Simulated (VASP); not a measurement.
# LaSbTe: does spin-orbit coupling change the cell?

Does spin-orbit coupling change the relaxed cell of LaSbTe? The starting structure is a computed structure from the Materials Project. The first relaxation on each setting starts from this cell expanded by 3 % in volume.

Method: Kohn-Sham DFT with plane waves and PAW; PBEsol and PBEsol + spin-orbit coupling, in VASP 6.6.1.

**1. The starting structure**

It takes space group P4/nmm (No. 129, tetragonal). The conventional cell has a = 4.410 Å, b = 4.410 Å, c = 9.740 Å, α = 90.00°, β = 90.00°, γ = 90.00°. La has 5 Te at 3.25 to 3.41 Å and 4 Sb at 3.49 Å nearest. Nearest to Te lie 5 La at 3.25 to 3.41 Å. Sb has 4 Sb at 3.12 Å and 4 La at 3.49 Å nearest. Farther neighbours and most contacts between anions are not listed.

**2. Relaxation without spin-orbit coupling**

This run starts from the cell of an earlier relaxation, which isn't shown; the restart sets up the plane waves anew.

INCAR

```
SYSTEM = LaSbTe
PREC = Accurate
ENCUT = 450
EDIFF = 1E-06
NELM = 100
ISMEAR = 0
SIGMA = 0.05
LREAL = .FALSE.
ALGO = Normal
GGA = PS
NBANDS = 28
LASPH = .TRUE.
LORBIT = 11
LWAVE = .FALSE.
LCHARG = .FALSE.
KPAR = 8
IBRION = 2
NSW = 50
ISIF = 3
EDIFFG = -0.006
```

POSCAR

```
LaSbTe
1.0
    4.3582327645      0.0000000000      0.0000000000
    0.0000000000      4.3582327645      0.0000000000
    0.0000000000      0.0000000000      9.4829541093
La Te Sb
2 2 2
Direct
    0.5000000000      0.0000000000      0.2776689472
    0.0000000000      0.5000000000      0.7223310528
    0.5000000000      0.0000000000      0.6280598217
    0.0000000000      0.5000000000      0.3719401783
    0.5000000000      0.5000000000      0.0000000000
    0.0000000000      0.0000000000      0.0000000000
```

KPOINTS

```
Automatic mesh
0
Gamma
6 6 4
0 0 0
```

Potentials, in the order of the species: La, Te and Sb (PBE family, release 64).

Launch:

```bash
$ mpirun -np 8 vasp_std
```

Log:

```text
[banner, memory and clock lines left out]
running    8 mpi-ranks, on    1 nodes
 distrk:  each k-point on    1 cores,    8 groups
 distr:  one band on    1 cores,    1 groups

 POSCAR found type information on POSCAR LaTeSb
 POSCAR found :  3 types and       6 ions
|                                                                             |
|           W    W    AA    RRRRR   N    N  II  N    N   GGGG   !!!           |
|           W    W   A  A   R    R  NN   N  II  NN   N  G    G  !!!           |
|           W    W  A    A  R    R  N N  N  II  N N  N  G       !!!           |
|           W WW W  AAAAAA  RRRRR   N  N N  II  N  N N  G  GGG   !            |
|           WW  WW  A    A  R   R   N   NN  II  N   NN  G    G                |
|           W    W  A    A  R    R  N    N  II  N    N   GGGG   !!!           |
|                                                                             |
|     For optimal performance we recommend to set                             |
|       NCORE = 2 up to number-of-cores-per-socket                            |
|     NCORE specifies how many cores store one orbital (NPAR=cpu/NCORE).      |
|     This setting can greatly improve the performance of VASP for DFT.       |
|     The default, NCORE=1 might be grossly inefficient on modern             |
|     multi-core architectures or massively parallel machines. Do your        |
|     Unfortunately you need to use the default for GW and RPA                |
|     calculations (for HF NCORE is supported but not extensively tested      |
|     yet).                                                                   |
|                                                                             |

|                                                                             |
|               ----> ADVICE to this user running VASP <----                  |
|                                                                             |
|     You enforced a specific xc type in the INCAR file but a different       |
|     [... a line on the potential file left out ...]
|     I HOPE YOU KNOW WHAT YOU ARE DOING!                                     |
|                                                                             |

 LDA part: xc-table for (Slater+PW92), standard interpolation
 POSCAR, INCAR and KPOINTS ok, starting setup
 FFT: planning ... GRIDC
 FFT: planning ... GRID_SOFT
 FFT: planning ... GRID
 WAVECAR not read
 entering main loop
       N       E                     dE             d eps       ncg     rms          rms(c)
DAV:   1     0.418918778050E+03    0.41892E+03   -0.14182E+04  1680   0.160E+03
DAV:   2     0.522948342866E+02   -0.36662E+03   -0.35787E+03  2384   0.321E+02
DAV:   3    -0.276780602564E+02   -0.79973E+02   -0.78073E+02  2668   0.166E+02
DAV:   4    -0.343941249366E+02   -0.67161E+01   -0.66668E+01  3128   0.529E+01
DAV:   5    -0.349119509382E+02   -0.51783E+00   -0.51727E+00  2848   0.123E+01    0.649E+00
DAV:   6    -0.347167190990E+02    0.19523E+00   -0.18030E+00  3184   0.882E+00    0.376E+00
DAV:   7    -0.346732076927E+02    0.43511E-01   -0.46115E-01  2744   0.355E+00    0.959E-01
DAV:   8    -0.346742366049E+02   -0.10289E-02   -0.60795E-02  3032   0.185E+00    0.566E-01
DAV:   9    -0.346744743425E+02   -0.23774E-03   -0.90989E-03  2928   0.548E-01    0.173E-01
DAV:  10    -0.346748206663E+02   -0.34632E-03   -0.16205E-03  3072   0.253E-01    0.706E-02
DAV:  11    -0.346749054220E+02   -0.84756E-04   -0.26887E-04  3272   0.965E-02    0.447E-02
DAV:  12    -0.346749926168E+02   -0.87195E-04   -0.29618E-04  2880   0.914E-02    0.154E-02
DAV:  13    -0.346750053306E+02   -0.12714E-04   -0.69962E-05  3312   0.408E-02    0.129E-02
DAV:  14    -0.346750106498E+02   -0.53192E-05   -0.27095E-05  3128   0.300E-02    0.572E-03
DAV:  15    -0.346750113413E+02   -0.69147E-06   -0.88393E-06  2768   0.145E-02
   1 F= -.34675011E+02 E0= -.34674530E+02  d E =-.346750E+02
 curvature:   0.00 expect dE= 0.000E+00 dE for cont linesearch  0.000E+00
 trial: gam= 0.00000 g(F)=  0.326E-05 g(S)=  0.936E-06 ort = 0.000E+00 (trialstep = 0.100E+01)
 search vector abs. value=  0.420E-05
 reached required accuracy - stopping structural energy minimisation
```

It took 15 s on 8 MPI ranks of Intel Xeon 6975P-C (Granite Rapids), shared host; peak memory 2.9 GiB.

Lines that name or quote the potential files are left out of all logs, and their timing lines are given in words.

From OUTCAR (step 2):

```text
ion  position               nearest neighbor table
   1  0.500  0.000  0.278-   4 3.21   4 3.21   4 3.21   4 3.21   3 3.32   5 3.42   6 3.42   6 3.42
                             5 3.42
   2  0.000  0.500  0.722-   3 3.21   3 3.21   3 3.21   3 3.21   4 3.32   6 3.42   6 3.42   5 3.42
                             5 3.42
   3  0.500  0.000  0.628-   2 3.21   2 3.21   2 3.21   2 3.21   1 3.32
   4  0.000  0.500  0.372-   1 3.21   1 3.21   1 3.21   1 3.21   2 3.32
   5  0.500  0.500  0.000-   6 3.08   6 3.08   6 3.08   6 3.08   2 3.42   2 3.42   1 3.42   1 3.42

  LATTYP: Found a simple tetragonal cell.
 ALAT       =     4.3582327645
 C/A-ratio  =     2.1758714189

 Subroutine GETGRP returns: Found 16 space group operations
 (whereof  8 operations were pure point group operations)

The static configuration has the point symmetry D_2d.
 The point group associated with its full space group is D_4h.

 Found     30 irreducible k-points:

   k-points           NKPTS =     30   k-points in BZ     NKDIM =     30   number of bands    NBANDS=     28

   dimension x,y,z NGX =    30 NGY =   30 NGZ =   70
   dimension x,y,z NGXF=    60 NGYF=   60 NGZF=  140

   ENCUT  =  450.0 eV  33.07 Ry    5.75 a.u.   7.54  7.54 16.40*2*pi/ulx,y,z

   NELECT =      44.0000    total number of electrons

 k-points in reciprocal lattice and weights: Automatic mesh
   0.00000000  0.00000000  0.00000000       0.007
   0.16666667  0.00000000  0.00000000       0.028
   0.33333333  0.00000000  0.00000000       0.028
   0.50000000  0.00000000  0.00000000       0.014
   0.16666667  0.16666667  0.00000000       0.028
   0.33333333  0.16666667  0.00000000       0.056
   0.50000000  0.16666667  0.00000000       0.028
   0.33333333  0.33333333  0.00000000       0.028
   0.50000000  0.33333333  0.00000000       0.028
[...]
0.50000000  0.33333333  0.50000000       0.028
   0.50000000  0.50000000  0.50000000       0.007

 average (electrostatic) potential at core
       1 -96.0395       2 -96.0395       3 -85.6894       4 -85.6894       5 -84.4715
       6 -84.4715

 E-fermi :   7.7108

 k-point     1 :       0.0000    0.0000    0.0000
  band No.  band energies     occupation
    ...
     17       5.9279      2.00000
     18       5.9279      2.00000
     19       6.7877      2.00000
     20       7.1729      2.00000
     21       7.1729      2.00000
     22       7.7801      0.05001
     23       7.8604      0.00002
     24       9.3335      0.00000
     25       9.6406      0.00000
     26       9.7806      0.00000
    ...

 k-point     2 :       0.1667    0.0000    0.0000
  band No.  band energies     occupation
    ...
     17       5.7366      2.00000
     18       5.7752      2.00000
     19       6.0940      2.00000
     20       6.6750      2.00000
     21       7.1623      2.00000
     22       7.7775      0.05921
     23       8.5321      0.00000
     24       9.2755      0.00000
     25       9.4829      0.00000
     26       9.4964      0.00000
    ...

 k-point     3 :       0.3333    0.0000    0.0000
  band No.  band energies     occupation
    ...
     18       5.7280      2.00000
     19       5.9234      2.00000
     20       6.3768      2.00000
     21       6.9490      2.00000
     22       7.3482      2.00000
     23       8.3049      0.00000
     24       8.8378      0.00000
     25       9.4998      0.00000
     26       9.5698      0.00000
     27       9.8066      0.00000
    ...

  Total        0.0024197      0.0024197     -0.0102346      0.0000000      0.0000000     -0.0000000
  in kB        0.0215231      0.0215231     -0.0910367      0.0000000      0.0000000     -0.0000000
  external PRESSURE =      -0.0159968 kB  Pullay stress =       0.0000000 kB

  energy-cutoff  :      450.00
  volume of cell :      180.12
      direct lattice vectors                 reciprocal lattice vectors
     4.358232765  0.000000000  0.000000000     0.229450801  0.000000000  0.000000000
     0.000000000  4.358232765  0.000000000     0.000000000  0.229450801  0.000000000
     0.000000000  0.000000000  9.482954109     0.000000000  0.000000000  0.105452372

 POSITION                                       TOTAL-FORCE (eV/Angst)
 -----------------------------------------------------------------------------------
      2.17912      0.00000      2.63312        -0.000000      0.000000     -0.005566
      0.00000      2.17912      6.84983         0.000000      0.000000      0.005566
      2.17912      0.00000      5.95586         0.000000      0.000000      0.001673
      0.00000      2.17912      3.52709         0.000000     -0.000000     -0.001673
      2.17912      2.17912      0.00000         0.000000     -0.000000      0.000000
      0.00000      0.00000      0.00000         0.000000      0.000000      0.000000
 -----------------------------------------------------------------------------------
    total drift:                                0.000000      0.000000      0.000000

  FREE ENERGIE OF THE ION-ELECTRON SYSTEM (eV)
  ---------------------------------------------------
  free  energy   TOTEN  =       -34.6750113413 eV

  energy  without entropy=      -34.6740491451  energy(sigma->0) =      -34.67453024

 reached required accuracy - stopping structural energy minimisation

 total charge
# of ion       s       p       d       f       tot
--------------------------------------------------
    1        2.026   5.630   0.706   0.153   8.515
    2        2.026   5.630   0.706   0.153   8.515
    3        1.352   2.106   0.018   0.000   3.476
    4        1.352   2.106   0.018   0.000   3.476
    5        1.177   1.222   0.030   0.000   2.429
    6        1.177   1.222   0.030   0.000   2.429
--------------------------------------------------
tot          9.110  17.916   1.509   0.306  28.841

[... 3 further parts left out ...]
```

The run shows no gap at this level; if that holds and bands cross the Fermi level widely, this k-mesh is coarse for it. The PAW data sets were made with PBE, which is usual practice but a small mismatch for other functionals. The run keeps the 16 symmetry operations of its start, so it cannot find a distortion of lower symmetry.

Without spin-orbit coupling the relaxed cell holds 30.020 Å³ an atom, with a = 4.358 Å and c = 9.483 Å.

**3. Relaxation with spin-orbit coupling**

Against step 2 the input has LNONCOLLINEAR = .TRUE., MAGMOM = 0 0 0 0 0 0 0 0 0 0 0 0 0 0 0 0 0 0, GGA_COMPAT = .FALSE. and LSORBIT = .TRUE. (also changed: NBANDS and LMAXMIX). This run starts from the cell of an earlier relaxation, which isn't shown; the restart sets up the plane waves anew.

INCAR, as its differences from that of step 2:

```diff
@@ -10,4 +10,9 @@
 GGA = PS
-NBANDS = 28
+LNONCOLLINEAR = .TRUE.
+MAGMOM = 0 0 0 0 0 0 0 0 0 0 0 0 0 0 0 0 0 0
+NBANDS = 56
+GGA_COMPAT = .FALSE.
 LASPH = .TRUE.
+LSORBIT = .TRUE.
+LMAXMIX = 6
 LORBIT = 11
```

POSCAR

```
LaSbTe
1.0
    4.3604421320      0.0000000000      0.0000000000
    0.0000000000      4.3604421320      0.0000000000
    0.0000000000      0.0000000000      9.4699078076
La Te Sb
2 2 2
Direct
    0.5000000000      0.0000000000      0.2772788982
    0.0000000000      0.5000000000      0.7227211018
    0.5000000000      0.0000000000      0.6282628028
    0.0000000000      0.5000000000      0.3717371972
    0.5000000000      0.5000000000      0.0000000000
    0.0000000000      0.0000000000      0.0000000000
```

KPOINTS is that of step 2.

Launch:

```bash
$ mpirun -np 8 vasp_ncl
```

Log:

```text
[banner, memory and clock lines left out]
running    8 mpi-ranks, on    1 nodes
[...]
[... a notice as in an earlier step ...]

 [... a notice as in an earlier step ...]

 LDA part: xc-table for (Slater+PW92), standard interpolation
 POSCAR, INCAR and KPOINTS ok, starting setup
[...]
entering main loop
       N       E                     dE             d eps       ncg     rms          rms(c)
DAV:   1     0.455046934066E+03    0.45505E+03   -0.13676E+04  3360   0.161E+03
DAV:   2     0.935619485956E+02   -0.36148E+03   -0.34860E+03  4352   0.348E+02
DAV:   3    -0.202617396430E+02   -0.11382E+03   -0.11087E+03  5480   0.204E+02
DAV:   4    -0.340801194769E+02   -0.13818E+02   -0.13497E+02  5576   0.912E+01
[...]
DAV:  15    -0.356015958758E+02   -0.49550E-05   -0.28251E-05  4840   0.296E-02    0.684E-03
DAV:  16    -0.356016003595E+02   -0.44838E-05   -0.36238E-05  6040   0.352E-02    0.293E-03
DAV:  17    -0.356016006356E+02   -0.27607E-06   -0.60693E-06  4176   0.233E-02
   1 F= -.35601601E+02 E0= -.35601146E+02  d E =-.356016E+02  mag=    -0.0000    -0.0000     0.0000
[...]
N       E                     dE             d eps       ncg     rms          rms(c)
DAV:   1    -0.356017070339E+02   -0.10667E-03   -0.34039E-03  5560   0.503E-01    0.519E-02
DAV:   2    -0.356016310301E+02    0.76004E-04   -0.26469E-04  5648   0.170E-01    0.251E-02
DAV:   3    -0.356016072523E+02    0.23778E-04   -0.10367E-04  5536   0.927E-02    0.119E-02
DAV:   4    -0.356016060351E+02    0.12172E-05   -0.48405E-06  4552   0.198E-02    0.454E-03
DAV:   5    -0.356016051176E+02    0.91747E-06   -0.19658E-06  3496   0.133E-02
   2 F= -.35601605E+02 E0= -.35601150E+02  d E =-.448197E-05  mag=     0.0000     0.0000    -0.0000
 trial-energy change:   -0.000004  1 .order   -0.000007   -0.000028    0.000014
 step:   0.6650(harm=  0.6650)  dis= 0.00002  next Energy=   -35.601610 (dE=-0.930E-05)
 reached required accuracy - stopping structural energy minimisation
```

Elapsed: 1.7 min, on 8 MPI ranks; peak memory 6 GiB.

From OUTCAR (step 3):

```text
  Total       -0.0190062     -0.0190062     -0.0144177      0.0000000      0.0000000      0.0000000
  in kB       -0.1689915     -0.1689915     -0.1281931      0.0000000      0.0000000      0.0000000
  external PRESSURE =      -0.1553920 kB  Pullay stress =       0.0000000 kB

 POSITION                                       TOTAL-FORCE (eV/Angst)
 -----------------------------------------------------------------------------------
      2.18093      4.36185      2.62613        -0.000000      0.000000      0.001326
     -0.00000      2.18093      6.84492         0.000000     -0.000000     -0.001326
      2.18093      4.36185      5.95028        -0.000000     -0.000000      0.000762
     -0.00000      2.18093      3.52078         0.000000      0.000000     -0.000762
      2.18093      2.18093      0.00000         0.000000      0.000000     -0.000000
      0.00000      0.00000      0.00000         0.000000     -0.000000     -0.000000
 -----------------------------------------------------------------------------------
    total drift:                                0.000000      0.000000     -0.000000

  FREE ENERGIE OF THE ION-ELECTRON SYSTEM (eV)
  ---------------------------------------------------
  free  energy   TOTEN  =       -35.6016051176 eV

  energy  without entropy=      -35.6006954109  energy(sigma->0) =      -35.60115026

 magnetization (x)
# of ion       s       p       d       f       tot
--------------------------------------------------
    1        0.000  -0.000   0.000   0.000   0.000
    2        0.000  -0.000   0.000   0.000   0.000
    3        0.000  -0.000   0.000   0.000  -0.000
    4        0.000  -0.000   0.000   0.000  -0.000
    5        0.000   0.000   0.000   0.000   0.000
    6        0.000   0.000   0.000   0.000   0.000
--------------------------------------------------
tot          0.000  -0.000   0.000   0.000   0.000

 magnetization (y)
# of ion       s       p       d       f       tot
--------------------------------------------------
    1        0.000   0.000   0.000   0.000   0.000
    2        0.000   0.000   0.000   0.000   0.000
    3        0.000   0.000   0.000   0.000   0.000
    4        0.000   0.000   0.000   0.000   0.000
    5       -0.000   0.000  -0.000   0.000  -0.000
    6        0.000   0.000  -0.000   0.000  -0.000
--------------------------------------------------
tot          0.000   0.000  -0.000   0.000  -0.000

 magnetization (z)
# of ion       s       p       d       f       tot
--------------------------------------------------
    1        0.000   0.000   0.000   0.000   0.000
    2        0.000   0.000   0.000   0.000   0.000
    3        0.000   0.000   0.000   0.000   0.000
    4        0.000   0.000   0.000   0.000   0.000
    5       -0.000   0.000   0.000   0.000  -0.000
    6        0.000  -0.000   0.000   0.000  -0.000
--------------------------------------------------
tot         -0.000  -0.000   0.000   0.000  -0.000

[... 1 part as in an earlier step ...]

[... 3 further parts left out ...]
[key lines of the parts left out:]
E-fermi :   7.7406
```

With spin-orbit coupling the relaxed cell holds 30.032 Å³ an atom, with a = 4.362 Å and c = 9.471 Å.

**4. All runs side by side**

| run | volume (Å³/atom) | a (Å) | c (Å) | pressure left (GPa) | core minutes |
| --- | --- | --- | --- | --- | --- |
| without spin-orbit coupling | 30.02 | 4.3582 | 9.483 | -0.002 | 15.2 |
| with spin-orbit coupling | 30.032 | 4.3619 | 9.4711 | -0.016 | 71.5 |

Core minutes are wall time times ranks, summed over the relaxations behind a row (those for a bulk modulus apart), on shared hosts.

**5. Summary of results**

```json
{
  "volume without spin-orbit coupling": "30.020 Å³/atom",
  "volume with spin-orbit coupling": "30.032 Å³/atom"
}
```

**Reading.** The run with spin-orbit coupling gives a volume +0.04 % from the one without (a +0.08 % and c -0.13 %). The relaxations stop with -0.002 and -0.016 GPa left; at a bulk modulus of 50 GPa, to name a scale, that difference alone shifts the volume by 0.03 %. The k mesh isn't tested here. GGA_COMPAT also differs between the two, which alone can make a change this small. Further runs on this material are not shown.

[Lines on the potential files, build, host, timing and source positions are cut from VASP's logs without a mark.]

[Logs are printed without paths, hosts, clocks, repeated set-up lines and the standing remarks that a program may print on its own settings, such as how far it seeks lower states.]

[Hosts, paths, dates, database ids (printed as entryN), source tags and the programs' standing remarks are cut or masked in the printed files.]
